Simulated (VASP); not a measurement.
# NiTe (P6_3/mmc) in VASP: further runs

The runs below take NiTe through single point, with PBE.

Everything below comes from runs of VASP 6.6.1. Logs are shortened: lines on timing, memory, paths and dates and some standing lists are left out, and cuts for length are marked.

### 1 The cell of the first run

Symmetry: P6_3/mmc, No. 194, hexagonal system. Conventional cell: a = 4.304 Å, b = 4.304 Å, c = 5.009 Å, α = 90.00°, β = 90.00°, γ = 120.00°. Ni (site symmetry -3m) is surrounded by 2 Ni at 2.50 Å and 6 Te at 2.78 Å. Te (site symmetry -6m2) is surrounded by 6 Ni at 2.78 Å.

### 2 Single point, PBE (volume 20.087 Å^3 an atom, c/a of the conventional cell 1.1639)

File INCAR:

```
SYSTEM = NiTe
PREC = Accurate
ENCUT = 520
EDIFF = 1E-6
ISMEAR = 0
SIGMA = 0.15
LREAL = .False.
LASPH = .True.
NELM = 100
ALGO = Fast
ISIF = 2
LWAVE = .False.
LCHARG = .False.
GGA = PE
NBANDS = 24
```

File KPOINTS:

```
Automatic mesh
0
Gamma
  12 12 8
  0 0 0
```

File POSCAR:

```
NiTe
1.0
    4.3037092509      0.0000000000      0.0000000000
   -2.1518546254      3.7271215418      0.0000000000
    0.0000000000      0.0000000000      5.0090871971
Ni Te
2 2
Direct
    0.0000000000      0.0000000000      0.0000000000
    0.0000000000      0.0000000000      0.5000000000
    0.3333333333      0.6666666667      0.2500000000
    0.6666666667      0.3333333333      0.7500000000
```

Potentials or basis: VASP PAW PBE potentials, release 64 (Ni, Te).

Started as:

```bash
cat potpaw_PBE.64/Ni/POTCAR potpaw_PBE.64/Te/POTCAR > POTCAR
mpirun -np 1 vasp_std > vasp.out
```

OUTCAR:

```text
SYSTEM = NiTe
   PREC = Accurate
   ENCUT = 520
   EDIFF = 1E-6
   ISMEAR = 0
   LREAL = .False.
   LASPH = .True.
   NELM = 100
   ISIF = 2
   GGA = PE

 ion  position               nearest neighbor table
   1  0.000  0.000  0.000-   2 2.50   2 2.50   4 2.78   3 2.78   3 2.78   4 2.78   4 2.78   3 2.78

   2  0.000  0.000  0.500-   1 2.50   1 2.50   4 2.78   3 2.78   3 2.78   4 2.78   4 2.78   3 2.78

   3  0.333  0.667  0.250-   1 2.78   2 2.78   1 2.78   2 2.78   1 2.78   2 2.78   4 3.53   4 3.53
                             4 3.53   4 3.53   4 3.53   4 3.53
   4  0.667  0.333  0.750-   1 2.78   2 2.78   1 2.78   2 2.78   1 2.78   2 2.78   3 3.53   3 3.53
                             3 3.53   3 3.53   3 3.53   3 3.53

  LATTYP: Found a hexagonal cell.
 ALAT       =     4.3037092509
 C/A-ratio  =     1.1639000000

  Lattice vectors:

 A1 = (   4.3037092509,   0.0000000000,   0.0000000000)
 A2 = (  -2.1518546254,   3.7271215418,   0.0000000000)
 A3 = (   0.0000000000,   0.0000000000,   5.0090871971)

Analysis of symmetry for initial positions (statically):
=====================================================================
 Subroutine PRICEL returns:
 Original cell was already a primitive cell.

 Routine SETGRP: Setting up the symmetry group for a
 hexagonal supercell.

 Subroutine GETGRP returns: Found 24 space group operations
 (whereof 12 operations were pure point group operations)
 out of a pool of 24 trial point group operations.

The static configuration has the point symmetry D_3d.
 The point group associated with its full space group is D_6h.

Analysis of symmetry for dynamics (positions and initial velocities):
=====================================================================
 Subroutine PRICEL returns:
 Original cell was already a primitive cell.

 Routine SETGRP: Setting up the symmetry group for a
 hexagonal supercell.

 Subroutine GETGRP returns: Found 24 space group operations
 (whereof 12 operations were pure point group operations)
 out of a pool of 24 trial point group operations.

The dynamic configuration has the point symmetry D_3d.
 The point group associated with its full space group is D_6h.

 Subroutine INISYM returns: Found 24 space group operations
 (whereof 12 operations are pure point group operations),
 and found     1 'primitive' translations

----------------------------------------------------------------------------------------

                                     Primitive cell

  volume of cell :      80.3480

  direct lattice vectors                    reciprocal lattice vectors
     4.303709251  0.000000000  0.000000000     0.232357704  0.134151783  0.000000000
    -2.151854625  3.727121542  0.000000000     0.000000000  0.268303566  0.000000000
     0.000000000  0.000000000  5.009087197     0.000000000  0.000000000  0.199637172

  length of vectors
     4.303709251  4.303709251  5.009087197     0.268303566  0.268303566  0.199637172

  position of ions in fractional coordinates (direct lattice)
     0.000000000  0.000000000  0.000000000
     0.000000000  0.000000000  0.500000000
     0.333333333  0.666666667  0.250000000
     0.666666667  0.333333333  0.750000000

  ion indices of the primitive-cell ions
   primitive index   ion index
                 1           1
                 2           2
                 3           3
                 4           4

----------------------------------------------------------------------------------------

 KPOINTS: Automatic mesh

Automatic generation of k-mesh.
 Grid dimensions read from file:
 generate k-points for:   12   12    8

 Generating k-lattice:

  Cartesian coordinates                     Fractional coordinates (reciprocal lattice)
     0.019363142  0.011179315  0.000000000     0.083333333  0.000000000  0.000000000
     0.000000000  0.022358630  0.000000000     0.000000000  0.083333333  0.000000000
     0.000000000  0.000000000  0.024954646     0.000000000  0.000000000  0.125000000

  Length of vectors
     0.022358630  0.022358630  0.024954646

  Shift w.r.t. Gamma in fractional coordinates (k-lattice)
     0.000000000  0.000000000  0.000000000

 Subroutine IBZKPT returns following result:
 ===========================================

 Found     95 irreducible k-points:

 Following reciprocal coordinates:
            Coordinates               Weight
  0.000000  0.000000  0.000000      1.000000
  0.083333  0.000000  0.000000      6.000000
  0.166667  0.000000  0.000000      6.000000
  0.250000  0.000000  0.000000      6.000000
  0.333333  0.000000  0.000000      6.000000
  0.416667  0.000000  0.000000      6.000000
[... 16 lines left out ...]
  0.250000  0.000000  0.125000     12.000000
  0.333333  0.000000  0.125000     12.000000
 [... further k-points ...]
   k-points           NKPTS =     95   k-points in BZ     NKDIM =     95   number of bands    NBANDS=     24
   number of dos      NEDOS =    301   number of ions     NIONS =      4
   total plane-waves  NPLWV =  40960
   dimension x,y,z NGX =    32 NGY =   32 NGZ =   40
   dimension x,y,z NGXF=    64 NGYF=   64 NGZF=   80
   ions per type =               2   2
   NGX,Y,Z   is equivalent  to a cutoff of  12.36, 12.36, 13.28 a.u.
   NGXF,Y,Z  is equivalent  to a cutoff of  24.72, 24.72, 26.55 a.u.
 SYSTEM =  NiTe
   PREC   = accura    normal or accurate (medium, high low for compatibility)
   ISTART =      0    job   : 0-new  1-cont  2-samecut
   ICHARG =      2    charge: 1-file 2-atom 10-const
   ISPIN  =      1    spin polarized calculation?
   LNONCOLLINEAR =      F non collinear calculations
   LSORBIT =      F    spin-orbit coupling
   LASPH  =      T    aspherical Exc in radial PAW
   ENCUT  =  520.0 eV  38.22 Ry    6.18 a.u.   8.00  8.00  9.31*2*pi/ulx,y,z
   NELM   =    100;   NELMIN=  2; NELMDL= -5     # of ELM steps
   EDIFF  = 0.1E-05   stopping-criterion for ELM
   LREAL  =      F    real-space projection
   EDIFFG = 0.1E-04   stopping-criterion for IOM
   NSW    =      0    number of steps for IOM
   IBRION =     -1    ionic relax: 0-MD 1-quasi-New 2-CG
   NFREE  =      0    steps in history (QN), initial steepest desc. (CG)
   ISIF   =      2    stress and relaxation
   ISYM   =      2    0-nonsym 1-usesym 2-fastsym
   POTIM  = 0.5000    time-step for ionic-motion
   TEBEG  =    0.0;   TEEND  =   0.0 temperature during run
   PSTRESS=    0.0 pullay stress
   NELECT =      32.0000    total number of electrons
   NUPDOWN=      -1.0000    fix difference up-down
   EMIN   =  10.00;   EMAX   =-10.00  energy-range for DOS
   EFERMI =   0.00;   METHOD = LEGACY
   ISMEAR =     0;   SIGMA  =   0.15  broadening in eV -4-tet -1-fermi 0-gaus
   EFERMI_NEDOS =   21; number of points for ismear=-14 and -15
   IALGO  =     68    algorithm
   IMIX   =      4    mixing-type and parameters
     AMIX     =   0.40;   BMIX     =  1.00
     AMIX_MAG =   1.60;   BMIX_MAG =  1.00
  volume/ion in A,a.u.               =      20.09       135.55
  Fermi-wavevector in a.u.,A,eV,Ry     =   1.204481  2.276138 19.738971  1.450773
  Thomas-Fermi vector in A             =   2.340204
   LORBIT       =      0    0 simple, 1 ext, 2 COOP (PROOUT), +10 PAW based schemes
   GGA     = PE    functional components
   LHFCALC =     F    Hartree Fock is set to
   AEXX    =    0.0000 exact exchange contribution
   IVDW    =     0    specifies the selected vdW correction
   LEPSILON=     F    determine dielectric tensor
   LRPA    =     F    only Hartree local field effects (RPA)
 non-spin polarized calculation
 RMM-DIIS sequential band-by-band and
 Gauss-broadening in eV      SIGMA  =   0.15
  energy-cutoff  :      520.00
  volume of cell :       80.35
 maximum number of plane-waves:      2186
   NGX = 17   NGY = 17   NGZ = 19

 number of electron      31.9999971 magnetization

 Free energy of the ion-electron system (eV)
  ---------------------------------------------------
  ext. energy  EPLUGINS =         0.00000000
  ---------------------------------------------------
  free energy    TOTEN  =       -17.66759334 eV

  energy without entropy =      -17.62549142  energy(sigma->0) =      -17.64654238

 E-fermi :   8.2096     XC(G=0): -10.8051

 val. band max:        8.2088134759   @ k =   0.3333   0.0833   0.3750
 cond. band min:       8.2101838099   @ k =   0.0833   0.0833   0.5000
 fundamental gap:      0.0013703340
 Fermi energy:         8.2096094050

 k-point     1 :       0.0000    0.0000    0.0000
  band No.  band energies     occupation
      1      -5.2749      2.00000
      2      -2.0635      2.00000
      3       2.5667      2.00000
      4       4.1358      2.00000
      5       4.1358      2.00000
      6       5.4118      2.00000
[... 16 lines left out ...]
     23      15.4191      0.00000
     24      15.4194      0.00000

 k-point     2 :       0.0833    0.0000    0.0000
  band No.  band energies     occupation
      1      -5.2167      2.00000
      2      -2.0930      2.00000
      3       2.6414      2.00000
      4       4.1216      2.00000
      5       4.1373      2.00000
      6       5.2967      2.00000
[... 16 lines left out ...]
     23      14.7367      0.00000
     24      14.9713      0.00000

 k-point     3 :       0.1667    0.0000    0.0000
  band No.  band energies     occupation
      1      -5.0453      2.00000
      2      -2.1851      2.00000
      3       2.8628      2.00000
      4       3.9828      2.00000
      5       4.1426      2.00000
      6       4.8817      2.00000
[... 16 lines left out ...]
     23      13.9007      0.00000
     24      14.3268      0.00000
[... 514 lines left out ...]
 k-point    23 :       0.2500    0.0000    0.1250
  band No.  band energies     occupation
      1      -4.7022      2.00000
      2      -2.4731      2.00000
      3       2.9099      2.00000
      4       3.8362      2.00000
      5       4.2067      2.00000
      6       4.7854      2.00000
[... 16 lines left out ...]
     23      14.4682      0.00000
     24      14.8528      0.00000

 k-point    24 :       0.3333    0.0000    0.1250
  band No.  band energies     occupation
      1      -4.3588      2.00000
      2      -2.6586      2.00000
      3       2.5993      2.00000
      4       3.7215      2.00000
      5       4.2221      2.00000
      6       4.9430      2.00000
[... 16 lines left out ...]
     23      14.9240      0.00000
     24      15.4498      0.00000

 [... further k-points ...]
[... 5 lines left out ...]
  --------------------------------------------------------------------------------------
  -------------------------------------------------------------------------------------
  Total       -4.7242705     -4.7242705      0.3410980     -0.0000000     -0.0000000      0.0000000
  in kB      -94.2042012    -94.2042012      6.8016567     -0.0000000     -0.0000000      0.0000000
  external PRESSURE =     -60.5355819 kB  Pullay stress =       0.0000000 kB

 VOLUME and BASIS-vectors are now :
 -----------------------------------------------------------------------------
  energy-cutoff  :      520.00
  volume of cell :       80.35
      direct lattice vectors                 reciprocal lattice vectors
     4.303709251  0.000000000  0.000000000     0.232357704  0.134151783  0.000000000
    -2.151854625  3.727121542  0.000000000     0.000000000  0.268303566  0.000000000
     0.000000000  0.000000000  5.009087197     0.000000000  0.000000000  0.199637172

 POSITION                                       TOTAL-FORCE (eV/Angst)
 -----------------------------------------------------------------------------------
      0.00000      0.00000      0.00000        -0.000000      0.000000     -0.000000
      0.00000      0.00000      2.50454        -0.000000      0.000000     -0.000000
     -0.00000      2.48475      1.25227         0.000000     -0.000000     -0.000000
      2.15185      1.24237      3.75682        -0.000000      0.000000      0.000000
 -----------------------------------------------------------------------------------
    total drift:                                0.000000     -0.000000      0.000000

  FREE ENERGIE OF THE ION-ELECTRON SYSTEM (eV)
  ---------------------------------------------------
  free  energy   TOTEN  =       -17.6675933363 eV

  energy  without entropy=      -17.6254914228  energy(sigma->0) =      -17.64654238
```

Wall time 2.6 min (1 thread of Intel Xeon Platinum 8488C (Sapphire Rapids), shared host); peak memory 0.31 GiB.

What came out:

| Property | Result |
| --- | --- |
| Free energy | -17.6676 eV |
| Pressure | -6.1 GPa |
| Band gap on the k mesh | none (metal or under the smearing width) |

Stress tensor (GPa, compression positive):
```
-9.42  0.00  0.00
 0.00 -9.42  0.00
 0.00  0.00  0.68
```

Spin-orbit coupling is left out, which matters for the levels of Te. Spin polarisation is off, so any magnetic state and its effect on volume and gap are missing.

(Part 1 of 2 ends here.)
